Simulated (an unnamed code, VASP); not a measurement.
**CdPS3 (CdPS3 monolayer (from C2/m)): VASP beside the unnamed code**

Wanted: the spread between two codes on one cell, functional and k mesh. Of the first pair: The structure shown is the start of the unnamed-code relaxation below; VASP solves that cell, so the two are compared at the walk's first step.

Method: plane waves, with VASP 6.6.1 beside it; PBE, in the unnamed code.

## (1) The structure

The cell holds 10 atoms: 2 Cd, 2 P and 6 S. Its edges and angles: a = 6.253 Å, b = 6.253 Å, c = 30.562 Å, α = 90.0°, β = 90.0°, γ = 120.0°. Vacuum lies along c. The height across the vacuum is the one that the program set for its solve, not the one typed.

As a file:

```cif
data_structure
_symmetry_space_group_name_H-M 'P 1'
_symmetry_Int_Tables_number 1
_cell_length_a 6.2534
_cell_length_b 6.2534
_cell_length_c 30.5622
_cell_angle_alpha 90.000
_cell_angle_beta 90.000
_cell_angle_gamma 119.998
_cell_volume 1035.03
loop_
_atom_site_label
_atom_site_type_symbol
_atom_site_fract_x
_atom_site_fract_y
_atom_site_fract_z
_atom_site_occupancy
Cd1 Cd 0.33305 0.66703 0.44796 1
Cd2 Cd 0.66703 0.33305 0.44796 1
P3 P 0.00000 0.00000 0.48457 1
P4 P 0.00008 0.00008 0.41134 1
S5 S 0.31064 0.99976 0.50327 1
S6 S 0.68866 0.68866 0.50298 1
S7 S 0.99976 0.31064 0.50327 1
S8 S 0.00031 0.68944 0.39264 1
S9 S 0.31142 0.31142 0.39293 1
S10 S 0.68944 0.00031 0.39264 1
```

## (2) the unnamed code: relaxation, PBE

The unnamed code runs on its default PAW (the set named soft_2) files.

The two programs are compared at the cell with which this relaxation starts, whose forces are those of its first step.

input.yaml

```yaml
crystal:
  lattice:
    - [6.25337, 0.0, 0.0]
    - [-3.126493, 5.415687, 0.0]
    - [0.0, 0.0, 27.381099]
  atoms:
    - { symbol: Cd, position: [0.3330523, 0.667027, 0.5] }
    - { symbol: Cd, position: [0.667027, 0.3330523, 0.5] }
    - { symbol: P, position: [0.0, 0.0, 0.5408714] }
    - { symbol: P, position: [7.93e-05, 7.93e-05, 0.4591286] }
    - { symbol: S, position: [0.3106366, 0.9997647, 0.5617415] }
    - { symbol: S, position: [0.6886563, 0.6886563, 0.5614165] }
    - { symbol: S, position: [0.9997647, 0.3106366, 0.5617415] }
    - { symbol: S, position: [0.0003146, 0.6894427, 0.4382585] }
    - { symbol: S, position: [0.311423, 0.311423, 0.4385835] }
    - { symbol: S, position: [0.6894427, 0.0003146, 0.4382585] }
  periodic: [true, true, false]
basis:
  ecutwfc: 420
  xc_grid: 2
hamiltonian:
  xc: pbe
kpoints:
  mp_grid: { grid: [6, 6, 1] }
scf:
  occupations: { method: fermi_dirac, width: 0.02 }
  max_iter: 60
relax:
  f_tol: 0.005
  max_steps: 60
  cell: {}
output:
  forces: true
checkpoint:
  write: "../cell.run"
  compress: false
  write_wavefunctions: false
  write_every: 100000
```

Command:

```
> dft run input.yaml --threads 4 --pin off --max-ram 10362MiB --backend cpu --events-out ev --progress --plain --runs-dir out
```

Numbers of over 12 decimals in the logs are rounded to 6 here.

Log:

```text
Warning: crystal.periodic: the lattice vector that does not repeat stood 0.000° off the slab's normal, 27.381 Å along it as the deck builds it. The run solves the slab on a vector along the normal, 30.562 Å long, with every atom where it was (on the deck's vector they left 24.00 Å outside them, and the widest stretch free of ions among them is 1.12 Å). A fractional position that the run reports is one of the run's ce [...]
crystal.periodic: the lattice vector that does not repeat stood 0.000° off the slab's normal, 27.381 Å along it as the deck builds it. The run solves the slab on a vector along the normal, 30.562 Å long, with every atom where it was (on the deck's vector they left 24.00 Å outside them, and the widest stretch free of ions among them is 1.12 Å). A fractional position that the run reports is one of the run's cell, which [...]
Engine: dft, aarch64-unknown-linux-gnu
Pseudopotentials: kind: paw
Pseudopotential: Cd, paw, valence charge 20, recommended cutoff 420 eV (normal), Cd.paw
Pseudopotential: P, paw, valence charge 5, recommended cutoff 420 eV (normal), P.paw
Pseudopotential: S, paw, valence charge 6, recommended cutoff 420 eV (normal), S.paw
Functional definition: PBE
  parameter kappa = 0.804
  parameter beta = 0.066725
  exchange = pbe_x(kappa = kappa, mu = beta*pi^2/3)
  correlation = pbe_c(beta = beta)
Crystal: 10 atoms, lattice volume = 1035.028 Å³
Basis set: ecut = 420 eV, 20251 PW (Γ), exchange–correlation on 90×90×432 points (8 copies of the dense FFT grid, shifted against one another)
Bands: 53, of which v1, the nominal top of the filled ones, is band 43 counted from 1 (42 counted from 0)
Symmetry: 4 space group operations
Space group: C2/m (ITA 12), of the structure as read, at distance tolerance 1.0e-4 Å
k-points: 13 of 36
Non-local potential: Cd, projectors of the file, l = 0: 3, l = 1: 2, l = 2: 2, l = 3: 1
[...]
SCF iter   5: F=—  HF=-23436.804737 eV  |F-HF|=—  |Δ(HF+E_count)|=   3.27e-7  Δρ=1.05e-5  dr2=1.43e-6  ethr=1.07e-8  ⟨swp⟩=2.5  Hψ=1171  notcnv=0
SCF iter   6: F=-23436.804737 eV  HF=-23436.804737 eV  |F-HF|=1.12e-8  |Δ(HF+E_count)|=   4.68e-8  Δρ=2.82e-6  dr2=8.56e-8  ethr=1.16e-9  ⟨swp⟩=6.0  Hψ=2935  notcnv=0
SCF 3 converged in 6 iterations: F = -23436.804737 eV  dr2 = 8.56e-8
relax step   3: F+E_penalty+E_count = -23436.80473724 eV  Δ(F+E_penalty+E_count) = -6.119e-3 eV  max|allowed force component| = 2.081e-2 eV/Å  Δτ_max = 0.0232 Å  P = -0.043 N/m  Ω = 1049.958 Å³  energy of the carried Pulay correction = -4.712e-4 eV  fix = [c, alpha, beta]  reactions: c -0.000 N/m; alpha +0.000, beta +0.000 N/m/rad  (6 SCF iters, dr2 threshold 1.00e-6 eV, accepted)
[...]
relax step   4: F+E_penalty+E_count = -23436.80484278 eV  Δ(F+E_penalty+E_count) = -1.055e-4 eV  max|allowed force component| = 1.288e-2 eV/Å  Δτ_max = 0.0026 Å  P = -0.005 N/m  Ω = 1049.102 Å³  energy of the carried Pulay correction = -4.443e-4 eV  fix = [c, alpha, beta]  reactions: c -0.000 N/m; alpha +0.000, beta +0.000 N/m/rad  (5 SCF iters, dr2 threshold 2.71e-8 eV, accepted)
[...]
relax step   5: F+E_penalty+E_count = -23436.80486032 eV  Δ(F+E_penalty+E_count) = -1.754e-5 eV  max|allowed force component| = 4.364e-3 eV/Å  Δτ_max = 0.0006 Å  P = +0.002 N/m  Ω = 1048.924 Å³  energy of the carried Pulay correction = -4.387e-4 eV  fix = [c, alpha, beta]  reactions: c +0.000 N/m; alpha -0.000, beta -0.000 N/m/rad  (5 SCF iters, dr2 threshold 1.04e-8 eV, accepted)
[...]
relax step   6: F+E_penalty+E_count = -23436.80530588 eV  Δ(F+E_penalty+E_count) = -4.456e-4 eV  max|allowed force component| = 4.398e-3 eV/Å  Δτ_max = 0.0000 Å  P = +0.002 N/m  Ω = 1048.924 Å³  fix = [c, alpha, beta]  reactions: c +0.000 N/m; alpha -0.000, beta -0.000 N/m/rad  stress off target by 5.69e-3 N/m on what of the cell is left free  SCF on the basis re-selected at this cell (its energy is not comparable with the rows above)  (6 SCF iters)
basis re-selected at this cell: Δ(F+E_penalty+E_count) = -4.456e-4 eV, ΔP = +0.000 N/m vs the last step (what re-selecting the basis moved, of the pressure what is left beyond the Pulay correction that the steps carried, after the strain that the cell walked since its last selection, with what the two solves' SCF thresholds leave and, on support functions, any second-order correction that the steps lacked; it is no m [...]
SCF converged after 6 iterations
Free energy (F): -23436.805306 eV
Harris-Foulkes:  -23436.805306 eV  (|F-HF|=6.01e-9)
Internal energy: -23436.805306 eV  (E = F + TS)
E sigma→0 (E₀):  -23436.805306 eV
Fermi energy:    -5.262193 eV
--- Per-component energies (eV) ---
  E_band       = -2123.562144
  E_kinetic    = 1792.011303
  E_local      = -129051.175321  (includes V_loc(G=0)·N_el)
  E_nonlocal   = 306.326555
  E_hartree    = 63522.445928
  E_xc         = -1057.772475
  E_vxc        = -1087.345124  (∫ρ·V_xc dr)
  E_paw        = -12908.787241  (= ΣΔE_a)
  E_vpaw       = -1128.271798  (= ΣTr[D̂ρ^β])
  E_aug_tail   = 0.000045  (compensation charges beyond the density's cutoff)
  E_ewald      = 53960.145900
  E_smearing   = -0.000000  (= −TS)
  E_closure    = 0.000000  (closes the sum)
  Σ components = -23436.805306   (vs F -23436.805306, Δ=0.00e0)
--- Forces (eV/Å), atoms counted from 1 ---
  atom   1  Cd     0.00002814    -0.00001625     0.00000000
  atom   2  Cd    -0.00002814     0.00001625     0.00000000
  atom   3  P     -0.00053789    -0.00093161     0.00439812
  atom   4  P      0.00053789     0.00093161    -0.00439812
  atom   5  S      0.00112409     0.00113812    -0.00100351
  atom   6  S      0.00052456     0.00090852     0.00081463
  atom   7  S      0.00042365     0.00154254    -0.00100351
  atom   8  S     -0.00042365    -0.00154254     0.00100351
  atom   9  S     -0.00052456    -0.00090852    -0.00081463
  atom  10  S     -0.00112409    -0.00113812     0.00100351
  max |Σ_I F_I| component: 0.00e0 eV/Å
--- 2D stress c σ (N/m, compression-positive) ---
        0.004003      -0.002918       0.000000
       -0.002918       0.000634      -0.000000
        0.000000      -0.000000       0.000000
  P = ½ c Tr σ = 0.0023 N/m
--- Relaxed structure (5 steps of the walk, 5 accepted, 1 SCFs on fresh bases) ---
  F+E_penalty+E_count = -23436.80530588 eV   max|allowed force component| = 4.398e-3 eV/Å   (the final SCF, on the basis selected at the relaxed cell)
  cell:  # Å, volume = 1048.9240 Å³
    - [6.294948, 0.000446492, 0]
    - [-3.146894, 5.451920, 0]
    - [0, 0, 30.562200]
  atoms:
    - { symbol: Cd, position: [0.333297, 0.666783, 0.447957] }
    - { symbol: Cd, position: [0.666783, 0.333297, 0.447957] }
    - { symbol: P, position: [-8.583847384443632e-5, -8.583847384443636e-5, 0.484852] }
    - { symbol: P, position: [0.000165138, 0.000165138, 0.411062] }
    - { symbol: S, position: [0.311770, 0.999798, 0.503746] }
    - { symbol: S, position: [0.687883, 0.687883, 0.503674] }
    - { symbol: S, position: [0.999798, 0.311770, 0.503746] }
    - { symbol: S, position: [0.000281401, 0.688310, 0.392168] }
    - { symbol: S, position: [0.312196, 0.312196, 0.392240] }
    - { symbol: S, position: [0.688310, 0.000281401, 0.392168] }
```

Run time: 51 s. Hardware: 4 threads of Arm Neoverse V2, shared host; peak memory 2 GiB.

Reading the cycles: dr2 is the Hartree energy of the density residual (eV), the measure of convergence; HF is the Harris–Foulkes estimate of the energy, which meets the free energy F at convergence.

## (3) VASP: single point, PBE, start cell, pair 1

The same cell, functional, mesh and smearing now go to VASP, with its own data sets.

Lines of VASP's logs that name or quote its potential files are left out.

INCAR

```
SYSTEM = CdPS3
PREC = Accurate
ENCUT = 400
EDIFF = 1E-06
NELM = 120
ISMEAR = -1
SIGMA = 0.02
LREAL = .FALSE.
ALGO = Normal
GGA = PE
NBANDS = 45
LORBIT = 11
LWAVE = .FALSE.
LCHARG = .FALSE.
ISIF = 2
LDIPOL = .TRUE.
IDIPOL = 3
DIPOL = 0.5 0.5 0.448
LVHAR = .TRUE.
LASPH = .TRUE.
GGA_COMPAT = .FALSE.
EFERMI = MIDGAP
NELMDL = -8
KPAR = 2
```

POSCAR

```
CdPS3
1.0
    6.2533700000      0.0000000000      0.0000000000
   -3.1264930000      5.4156880000      0.0000000000
    0.0000000000      0.0000000000     30.5622000000
Cd P S
2 2 6
Direct
    0.3330522866      0.6670269779      0.4479569206
    0.6670269768      0.3330522364      0.4479569206
    0.0000000000      0.0000000000      0.4845741799
    0.0000792633      0.0000792143      0.4113396941
    0.3106364950      0.9997645728      0.5032720158
    0.6886561519      0.6886561781      0.5029808391
    0.9997645481      0.3106364325      0.5032720158
    0.0003146230      0.6894425971      0.3926418582
    0.3114229516      0.3114230362      0.3929330349
    0.6894426084      0.0003146415      0.3926418582
```

KPOINTS

```
Automatic mesh
0
Gamma
6 6 1
0 0 0
```

PAW data sets: Cd, P and S (PBE family, release 64).

Command:

```
> mpirun -np 2 vasp_std
```

Log:

```text
[banner, memory and clock lines left out]
running    2 mpi-ranks, on    1 nodes
 distrk:  each k-point on    1 cores,    2 groups
 distr:  one band on    1 cores,    1 groups

 POSCAR found type information on POSCAR CdP S
 POSCAR found :  3 types and      10 ions
 LDA part: xc-table for (Slater+PW92), standard interpolation
 POSCAR, INCAR and KPOINTS ok, starting setup
 FFT: planning ... GRIDC
 FFT: planning ... GRID_SOFT
 FFT: planning ... GRID
 WAVECAR not read
 entering main loop
       N       E                     dE             d eps       ncg     rms          rms(c)
DAV:   1     0.591382620419E+03    0.59138E+03   -0.20138E+04  1186   0.908E+02
DAV:   2     0.497383088054E+02   -0.54164E+03   -0.52392E+03  1703   0.228E+02
DAV:   3    -0.397283844682E+02   -0.89467E+02   -0.88983E+02  1364   0.101E+02
DAV:   4    -0.429522794129E+02   -0.32239E+01   -0.32029E+01  1511   0.216E+01
DAV:   5    -0.430251850731E+02   -0.72906E-01   -0.72770E-01  1599   0.294E+00
DAV:   6    -0.430267505416E+02   -0.15655E-02   -0.15637E-02  1506   0.439E-01
DAV:   7    -0.430268290961E+02   -0.78555E-04   -0.78543E-04  1639   0.862E-02
DAV:   8    -0.430268310664E+02   -0.19702E-05   -0.19700E-05  1306   0.139E-02    0.235E+01
DAV:   9    -0.412185199861E+02    0.18083E+01   -0.36276E+00  1460   0.154E+01    0.165E+01
DAV:  10    -0.412181420582E+02    0.37793E-03   -0.28867E+00  1358   0.758E+00    0.259E+00
DAV:  11    -0.411204065898E+02    0.97735E-01   -0.63675E-01  1271   0.567E+00    0.175E+00
DAV:  12    -0.411227698927E+02   -0.23633E-02   -0.35268E-02  1331   0.116E+00    0.810E-01
DAV:  13    -0.411219973329E+02    0.77256E-03   -0.54041E-03  1383   0.341E-01    0.353E-01
DAV:  14    -0.411222281614E+02   -0.23083E-03   -0.12591E-03  1424   0.165E-01    0.850E-02
DAV:  15    -0.411222745163E+02   -0.46355E-04   -0.10760E-04  1404   0.595E-02    0.454E-02
DAV:  16    -0.411223521838E+02   -0.77667E-04   -0.35887E-05  1389   0.484E-02    0.216E-02
DAV:  17    -0.411224074298E+02   -0.55246E-04   -0.57871E-06  1343   0.110E-02    0.775E-03
DAV:  18    -0.411224590459E+02   -0.51616E-04   -0.15911E-06  1087   0.586E-03    0.333E-03
DAV:  19    -0.411224960258E+02   -0.36980E-04   -0.77495E-07  1055   0.266E-03    0.117E-03
DAV:  20    -0.411225621325E+02   -0.66107E-04   -0.26924E-06  1062   0.359E-03    0.253E-03
DAV:  21    -0.411225776960E+02   -0.15563E-04   -0.32238E-07   981   0.146E-03    0.144E-03
DAV:  22    -0.411225831666E+02   -0.54706E-05   -0.13205E-07   911   0.812E-04    0.121E-03
DAV:  23    -0.411225864700E+02   -0.33033E-05   -0.10645E-07   939   0.130E-03    0.550E-04
DAV:  24    -0.411225870535E+02   -0.58353E-06   -0.28090E-08   807   0.475E-04
   1 F= -.41122587E+02 E0= -.41122587E+02  d E =-.139795E-22
```

From OUTCAR (step 3):

```text
ion  position               nearest neighbor table
   1  0.333  0.667  0.448-   9 2.74   6 2.74   8 2.74   5 2.74  10 2.74   7 2.74   2 3.61   2 3.61
                             2 3.62
   2  0.667  0.333  0.448-   9 2.74   6 2.74  10 2.74   7 2.74   8 2.74   5 2.74   1 3.61   1 3.61
                             1 3.62
   3  0.000  0.000  0.485-   7 2.03   5 2.03   6 2.03   4 2.24
   4  0.000  0.000  0.411-   8 2.03  10 2.03   9 2.03   3 2.24
   5  0.311  1.000  0.503-   3 2.03   1 2.74   2 2.74
   6  0.689  0.689  0.503-   3 2.03   1 2.74   2 2.74
   7  1.000  0.311  0.503-   3 2.03   2 2.74   1 2.74
   8  0.000  0.689  0.393-   4 2.03   1 2.74   2 2.74
   9  0.311  0.311  0.393-   4 2.03   1 2.74   2 2.74
  10  0.689  0.000  0.393-   4 2.03   2 2.74   1 2.74

  LATTYP: Found a base centered orthorhombic cell.
 ALAT       =     6.2535618880
 B/A-ratio  =     1.7319799240
 C/A-ratio  =     4.8871667935

 Subroutine GETGRP returns: Found  4 space group operations
 (whereof  2 operations were pure point group operations)

The static configuration has the point symmetry C_1h.
 The point group associated with its full space group is C_2h.

 Found     13 irreducible k-points:

   k-points           NKPTS =     13   k-points in BZ     NKDIM =     13   number of bands    NBANDS=     45

   dimension x,y,z NGX =    42 NGY =   42 NGZ =  200
   dimension x,y,z NGXF=    84 NGYF=   84 NGZF=  400

   ENCUT  =  400.0 eV  29.40 Ry    5.42 a.u.  10.20 10.20 49.84*2*pi/ulx,y,z

   NELECT =      70.0000    total number of electrons

 k-points in reciprocal lattice and weights: Automatic mesh
   0.00000000  0.00000000  0.00000000       0.028
   0.16666667  0.00000000  0.00000000       0.111
   0.33333333  0.00000000  0.00000000       0.111
   0.50000000 -0.00000000  0.00000000       0.056
   0.16666667  0.16666667  0.00000000       0.056
   0.33333333  0.16666667  0.00000000       0.111
   0.50000000  0.16666667  0.00000000       0.111
  -0.33333333  0.16666667  0.00000000       0.111
  -0.16666667  0.16666667  0.00000000       0.056
   0.33333333  0.33333333  0.00000000       0.056
   0.50000000  0.33333333  0.00000000       0.111
  -0.33333333  0.33333333  0.00000000       0.056
   0.50000000  0.50000000  0.00000000       0.028

 dipolmoment           0.000000      0.000000     -0.000024 electrons x Angstroem

 average (electrostatic) potential at core
       1 -45.0951       2 -45.0951       3 -94.0687       4 -94.0687       5 -95.1487
       6 -95.1465       7 -95.1487       8 -95.1486       9 -95.1464      10 -95.1486

 E-fermi :  -3.2438

 k-point     1 :       0.0000    0.0000    0.0000
  band No.  band energies     occupation
    ...
     31      -5.5715      2.00000
     32      -5.3710      2.00000
     33      -5.3643      2.00000
     34      -4.7096      2.00000
     35      -4.7038      2.00000
     36      -2.2492      0.00000
     37      -1.0452      0.00000
     38      -0.3273      0.00000
     39      -0.3205      0.00000
     40      -0.2754      0.00000
    ...

 k-point     2 :       0.1667    0.0000    0.0000
  band No.  band energies     occupation
    ...
     31      -5.6877      2.00000
     32      -5.3611      2.00000
     33      -5.2255      2.00000
     34      -4.9432      2.00000
     35      -4.7099      2.00000
     36      -1.8266      0.00000
     37      -0.8899      0.00000
     38      -0.5524      0.00000
     39      -0.3928      0.00000
     40      -0.2644      0.00000
    ...

 k-point     3 :       0.3333    0.0000    0.0000
  band No.  band energies     occupation
    ...
     31      -5.7854      2.00000
     32      -5.2862      2.00000
     33      -5.2455      2.00000
     34      -4.7200      2.00000
     35      -4.6712      2.00000
     36      -1.3456      0.00000
     37      -1.0086      0.00000
     38      -0.7915      0.00000
     39      -0.5611      0.00000
     40      -0.4821      0.00000
    ...

  Total        2.3957711      2.3839816      1.4866636     -0.0102107     -0.0172570     -0.0099638
  in kB        3.7085448      3.6902952      2.3012877     -0.0158057     -0.0267131     -0.0154235
  external PRESSURE =       3.2333759 kB  Pullay stress =       0.0000000 kB

  energy-cutoff  :      400.00
  volume of cell :     1035.03
      direct lattice vectors                 reciprocal lattice vectors
     6.253370000  0.000000000  0.000000000     0.159913774  0.092318704  0.000000000
    -3.126493000  5.415688000  0.000000000     0.000000000  0.184648746  0.000000000
     0.000000000  0.000000000 30.562200000     0.000000000  0.000000000  0.032720158

 POSITION                                       TOTAL-FORCE (eV/Angst)
 -----------------------------------------------------------------------------------
     -0.00276      3.61241     13.69055         0.001061     -0.000613     -0.000000
      3.12988      1.80371     13.69055        -0.001061      0.000613      0.000000
      0.00000      0.00000     14.80965        -0.009159     -0.015864     -0.080529
      0.00025      0.00043     12.57145         0.009159      0.015864      0.080529
     -1.18323      5.41441     15.38110         0.225986     -0.002076      0.188934
      2.15334      3.72955     15.37220        -0.108636     -0.188155      0.207826
      5.28070      1.68231     15.38110        -0.114784      0.194676      0.188934
     -2.15357      3.73381     12.00000         0.114784     -0.194676     -0.188934
      0.97378      1.68657     12.00890         0.108636      0.188155     -0.207826
      4.31036      0.00170     12.00000        -0.225986      0.002076     -0.188934
 -----------------------------------------------------------------------------------
    total drift:                                0.000501      0.000575     -0.003250

  FREE ENERGIE OF THE ION-ELECTRON SYSTEM (eV)
  ---------------------------------------------------
  free  energy   TOTEN  =       -41.1225870535 eV

  energy  without entropy=      -41.1225870535  energy(sigma->0) =      -41.12258705

 vacuum level on the upper side and lower side of the slab         1.933         1.933

 total charge
# of ion       s       p       d       tot
------------------------------------------
    1        0.378   0.259   9.582  10.219
    2        0.378   0.259   9.582  10.219
    3        0.986   1.430   0.000   2.416
    4        0.986   1.430   0.000   2.416
    5        1.358   2.365   0.000   3.723
    6        1.358   2.365   0.000   3.723
    7        1.358   2.365   0.000   3.723
    8        1.358   2.365   0.000   3.723
    9        1.358   2.365   0.000   3.723
   10        1.358   2.365   0.000   3.723
--------------------------------------------------
tot         10.875  17.568  19.164  47.607

[... 3 further parts left out ...]
```

[end of part 1 of 2]

[Lines on the potential files, build, host, timing and source positions are cut from VASP's logs without a mark.]

[Logs are printed without paths, hosts, clocks, repeated set-up lines and the standing remarks that a program may print on its own settings, such as how far it seeks lower states.]

[Hosts, paths, dates, database ids (printed as entryN), source tags and the programs' standing remarks are cut or masked in the printed files.]

[VASP runs that did not converge can be left out without a line of their own.]
